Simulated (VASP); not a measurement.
# CsSiI3 (R3m) in VASP: further runs

One crystal, CsSiI3, is run at these levels: LDA; tasks: single point.

Program: VASP 6.6.1. These are calculated values, not measurements. Logs are shortened: lines on timing, memory, paths and dates and some standing lists are left out, and cuts for length are marked.

### Step 1. The crystal as given

It takes space group R3m (No. 160, trigonal). The conventional cell has a = 8.485 Å, b = 8.485 Å, c = 11.074 Å, α = 90.00°, β = 90.00°, γ = 120.00°. Cs (site symmetry 3m) has 12 I at 4.25 to 4.45 Å as nearest neighbours. Si (site symmetry 3m) is surrounded by 3 I at 2.66 Å. I (site symmetry m) is surrounded by 1 Si at 2.66 Å.

The cell comes from a database or a generator and needn't be the stable form of this composition.

### Step 2. Single point, LDA

Contents of INCAR:

```
SYSTEM = CsSiI3
PREC = Accurate
ENCUT = 520
EDIFF = 1E-7
ISMEAR = 0
SIGMA = 0.05
LREAL = .FALSE.
LASPH = .TRUE.
NELM = 100
ALGO = Fast
ISIF = 2
LWAVE = .FALSE.
LCHARG = .TRUE.
GGA = CA
LELF = .TRUE.
LVHAR = .TRUE.
NBANDS = 25
```

Contents of KPOINTS:

```
Automatic mesh
0
G
  6 6 6
  0 0 0
```

Contents of POSCAR:

```
CsSiI3
1.0
    4.2423069864      2.4492970806      3.6911687748
   -4.2423069864      2.4492970806      3.6911687748
    0.0000000000     -4.8985941612      3.6911687748
Cs Si I
1 1 3
Direct
    0.0010120000      0.0010120000      0.0010120000
    0.4626670000      0.4626670000      0.4626670000
    0.5018760000      0.5018760000      0.0293840000
    0.5018760000      0.0293840000      0.5018760000
    0.0293840000      0.5018760000      0.5018760000
```

Potentials or basis: VASP PAW LDA potentials, release 64 (Cs_sv, Si, I).

The run is started by

```sh
> cat potpaw_LDA.64/Cs_sv/POTCAR potpaw_LDA.64/Si/POTCAR potpaw_LDA.64/I/POTCAR > POTCAR
> mpirun -np 1 vasp_std > vasp.out
```

OUTCAR:

```text
SYSTEM = CsSiI3
   PREC = Accurate
   ENCUT = 520
   EDIFF = 1E-7
   ISMEAR = 0
   LREAL = .FALSE.
   LASPH = .TRUE.
   NELM = 100
   ISIF = 2
   GGA = CA

 ion  position               nearest neighbor table
   1  0.001  0.001  0.001-
   2  0.463  0.463  0.463-   4 2.66   5 2.66   3 2.66
   3  0.502  0.502  0.029-   2 2.66
   4  0.502  0.029  0.502-   2 2.66
   5  0.029  0.502  0.502-   2 2.66

  LATTYP: Found a trigonal (rhomboedric) cell.
 ALAT       =     6.1335920699
 COS(alpha) =     0.0432369324

  Lattice vectors:

 A1 = (   4.2423069864,   2.4492970806,   3.6911687748)
 A2 = (  -4.2423069864,   2.4492970806,   3.6911687748)
 A3 = (   0.0000000000,  -4.8985941612,   3.6911687748)

Analysis of symmetry for initial positions (statically):
=====================================================================
 Subroutine PRICEL returns:
 Original cell was already a primitive cell.

 Routine SETGRP: Setting up the symmetry group for a
 trigonal (rhombohedral) supercell.

 Subroutine GETGRP returns: Found  6 space group operations
 (whereof  6 operations were pure point group operations)
 out of a pool of 12 trial point group operations.

The static configuration has the point symmetry C_3v.

Analysis of symmetry for dynamics (positions and initial velocities):
=====================================================================
 Subroutine PRICEL returns:
 Original cell was already a primitive cell.

 Routine SETGRP: Setting up the symmetry group for a
 trigonal (rhombohedral) supercell.

 Subroutine GETGRP returns: Found  6 space group operations
 (whereof  6 operations were pure point group operations)
 out of a pool of 12 trial point group operations.

The dynamic configuration has the point symmetry C_3v.

 Subroutine INISYM returns: Found  6 space group operations
 (whereof  6 operations are pure point group operations),
 and found     1 'primitive' translations

----------------------------------------------------------------------------------------

                                     Primitive cell

  volume of cell :     230.1223

  direct lattice vectors                    reciprocal lattice vectors
[... 86 lines left out ...]
   ICHARG =      2    charge: 1-file 2-atom 10-const
   ISPIN  =      1    spin polarized calculation?
   LNONCOLLINEAR =      F non collinear calculations
   LSORBIT =      F    spin-orbit coupling
   LASPH  =      T    aspherical Exc in radial PAW
   ENCUT  =  520.0 eV  38.22 Ry    6.18 a.u.  11.40 11.40 11.40*2*pi/ulx,y,z
   NELM   =    100;   NELMIN=  2; NELMDL= -5     # of ELM steps
   EDIFF  = 0.1E-06   stopping-criterion for ELM
   LREAL  =      F    real-space projection
   EDIFFG = 0.1E-05   stopping-criterion for IOM
   NSW    =      0    number of steps for IOM
   IBRION =     -1    ionic relax: 0-MD 1-quasi-New 2-CG
   NFREE  =      0    steps in history (QN), initial steepest desc. (CG)
   ISIF   =      2    stress and relaxation
   ISYM   =      2    0-nonsym 1-usesym 2-fastsym
   POTIM  = 0.5000    time-step for ionic-motion
   TEBEG  =    0.0;   TEEND  =   0.0 temperature during run
   PSTRESS=    0.0 pullay stress
   NELECT =      34.0000    total number of electrons
   NUPDOWN=      -1.0000    fix difference up-down
   EMIN   =  10.00;   EMAX   =-10.00  energy-range for DOS
   EFERMI =   0.00;   METHOD = LEGACY
   ISMEAR =     0;   SIGMA  =   0.05  broadening in eV -4-tet -1-fermi 0-gaus
   EFERMI_NEDOS =   21; number of points for ismear=-14 and -15
   IALGO  =     68    algorithm
   IMIX   =      4    mixing-type and parameters
     AMIX     =   0.40;   BMIX     =  1.00
     AMIX_MAG =   1.60;   BMIX_MAG =  1.00
  volume/ion in A,a.u.               =      46.02       310.59
  Fermi-wavevector in a.u.,A,eV,Ry     =   0.865462  1.635487 10.191107  0.749025
  Thomas-Fermi vector in A             =   1.983709
   LORBIT       =      0    0 simple, 1 ext, 2 COOP (PROOUT), +10 PAW based schemes
   GGA     = CA    functional components
   LHFCALC =     F    Hartree Fock is set to
   AEXX    =    0.0000 exact exchange contribution
   IVDW    =     0    specifies the selected vdW correction
   LEPSILON=     F    determine dielectric tensor
   LRPA    =     F    only Hartree local field effects (RPA)
 non-spin polarized calculation
 RMM-DIIS sequential band-by-band and
 Gauss-broadening in eV      SIGMA  =   0.05
  energy-cutoff  :      520.00
  volume of cell :      230.12
 maximum number of plane-waves:      6226
 NGX is ok and might be reduce to    48
   NGX = 23   NGY = 23   NGZ = 23

 number of electron      34.0000004 magnetization

 Free energy of the ion-electron system (eV)
  ---------------------------------------------------
  ext. energy  EPLUGINS =         0.00000000
  ---------------------------------------------------
  free energy    TOTEN  =       -16.33968203 eV

  energy without entropy =      -16.33968203  energy(sigma->0) =      -16.33968203

 E-fermi :   2.4593     XC(G=0):  -7.7866

 val. band max:        2.2319024396   @ k =   0.5000   0.5000   0.5000
 cond. band min:       2.9855480452   @ k =   0.5000   0.5000   0.5000
 fundamental gap:      0.7536456056
 Fermi energy:         2.4592875341

 k-point     1 :       0.0000    0.0000    0.0000
  band No.  band energies     occupation
      1     -19.7794      2.00000
      2     -11.1507      2.00000
      3     -10.3427      2.00000
      4     -10.3427      2.00000
      5      -6.5814      2.00000
      6      -6.5814      2.00000
[... 661 lines left out ...]
     24       6.9453      0.00000
     25       7.0958      0.00000

 [... further k-points ...]
[... 5 lines left out ...]
  --------------------------------------------------------------------------------------
  -------------------------------------------------------------------------------------
  Total       -2.6735693     -2.6735693     -2.6114147      0.0000000      0.0000000      0.0000000
  in kB      -18.6141545    -18.6141545    -18.1814162      0.0000000      0.0000000      0.0000000
  external PRESSURE =     -18.4699084 kB  Pullay stress =       0.0000000 kB

 VOLUME and BASIS-vectors are now :
 -----------------------------------------------------------------------------
  energy-cutoff  :      520.00
  volume of cell :      230.12
      direct lattice vectors                 reciprocal lattice vectors
     4.242306986  2.449297081  3.691168775     0.117860400  0.068046734  0.090305633
    -4.242306986  2.449297081  3.691168775    -0.117860400  0.068046734  0.090305633
     0.000000000 -4.898594161  3.691168775     0.000000000 -0.136093468  0.090305633

 POSITION                                       TOTAL-FORCE (eV/Angst)
 -----------------------------------------------------------------------------------
      0.00000      0.00000      0.01121        -0.000000     -0.000000     -0.000214
      0.00000      0.00000      5.12335        -0.000000     -0.000000      0.059208
      0.00000      2.31455      3.81348        -0.000000      0.020727     -0.019665
      2.00446     -1.15727      3.81348         0.017950     -0.010363     -0.019665
     -2.00446     -1.15727      3.81348        -0.017950     -0.010363     -0.019665
 -----------------------------------------------------------------------------------
    total drift:                               -0.000000      0.000000     -0.000262

  FREE ENERGIE OF THE ION-ELECTRON SYSTEM (eV)
  ---------------------------------------------------
  free  energy   TOTEN  =       -16.3396820292 eV

  energy  without entropy=      -16.3396820292  energy(sigma->0) =      -16.33968203
```

stdout:

```text
POSCAR found type information on POSCAR CsSiI
 POSCAR found :  3 types and       5 ions
 scaLAPACK will be used
 LDA part: xc-table for (Slater(with rela. corr.)+CA(PZ))
 , standard interpolation
 POSCAR, INCAR and KPOINTS ok, starting setup
 FFT: planning ... GRIDC
 FFT: planning ... GRID_SOFT
 FFT: planning ... GRID
 WAVECAR not read
 entering main loop
```

Wall time 2.2 min (1 thread of Intel Xeon Platinum 8488C (Sapphire Rapids), shared host); peak memory 0.36 GiB.

What came out:

```yaml
Free_energy: -16.3397 eV
Pressure: -1.8 GPa
Largest_force: 0.059 eV/Å
Band_gap_on_the_k_mesh: 0.75 eV, direct
```

Forces on the atoms (eV/Å):
```
Cs   0.000  0.000  0.000
Si   0.000  0.000  0.059
I    0.000  0.021 -0.020
I    0.018 -0.010 -0.020
I   -0.018 -0.010 -0.020
```

Levels at points of the mesh, in eV from the valence-band top:
```tsv
k point	band 14	band 15	band 16	band 17	band 18	band 19	band 20	band 21
(0.00, 0.00, 0.00)	-2.01	-1.96	-1.96	-1.84	2.12	2.76	3.02	3.02
(0.50, 0.00, 0.00)	-2.33	-2.22	-2.04	-1.30	1.55	3.26	3.78	3.92
(0.50, 0.50, 0.00)	-2.35	-2.29	-1.54	-0.64	1.18	1.49	3.84	4.22
(0.50, 0.50, 0.50)	-1.53	-1.53	-1.52	0.00	0.75	1.13	1.13	2.97
```

Caveat: spin-orbit coupling is left out, which moves the levels of the heavy elements. A k mesh can miss the band edges.

### Step 3. Single point, LDA

Contents of INCAR:

```
  ALGO = Fast
  EDIFF = 1E-6
  ENCUT = 520
  GGA = CA
  ISIF = 2
  ISMEAR = 0
  LASPH = T
  LCHARG = F
  LREAL = F
  LWAVE = F
  NBANDS = 25
  NELM = 100
  PREC = Accurate
  SIGMA = 0.05
```

Contents of KPOINTS:

```
k-points
0
Gamma
  6 6 6
```

POSCAR is that of step 2.

Potentials or basis: VASP PAW LDA potentials, release 64 (Cs_sv, Si, I).

The run is started by

```sh
> cat potpaw_LDA.64/Cs_sv/POTCAR potpaw_LDA.64/Si/POTCAR potpaw_LDA.64/I/POTCAR > POTCAR
> mpirun -np 1 vasp_std > vasp.out
```

Wall time 1.9 min (1 thread of Intel Xeon Platinum 8488C (Sapphire Rapids), shared host); peak memory 0.36 GiB.

Results (log left out):

```
Free energy            : -16.3397 eV
Pressure               : -1.8 GPa
Largest force          : 0.059 eV/Å
Band gap on the k mesh : 0.75 eV, direct
```

Forces on the atoms (eV/Å):
```
Cs   0.000  0.000  0.000
Si   0.000  0.000  0.059
I    0.000  0.021 -0.020
I    0.018 -0.010 -0.020
I   -0.018 -0.010 -0.020
```

Levels at points of the mesh, in eV from the valence-band top:
```csv
k point,band 15,band 16,band 17,band 18,band 19,band 20
"(0.00, 0.00, 0.00)",-1.96,-1.96,-1.84,2.12,2.76,3.02
"(0.50, 0.00, 0.00)",-2.22,-2.04,-1.30,1.55,3.26,3.78
"(0.50, 0.50, 0.00)",-2.29,-1.54,-0.64,1.18,1.49,3.84
"(0.50, 0.50, 0.50)",-1.53,-1.52,0.00,0.75,1.13,1.13
```

Caveat: spin-orbit coupling is left out, which moves the levels of the heavy elements. As with any semilocal functional, this LDA gap is likely too small.
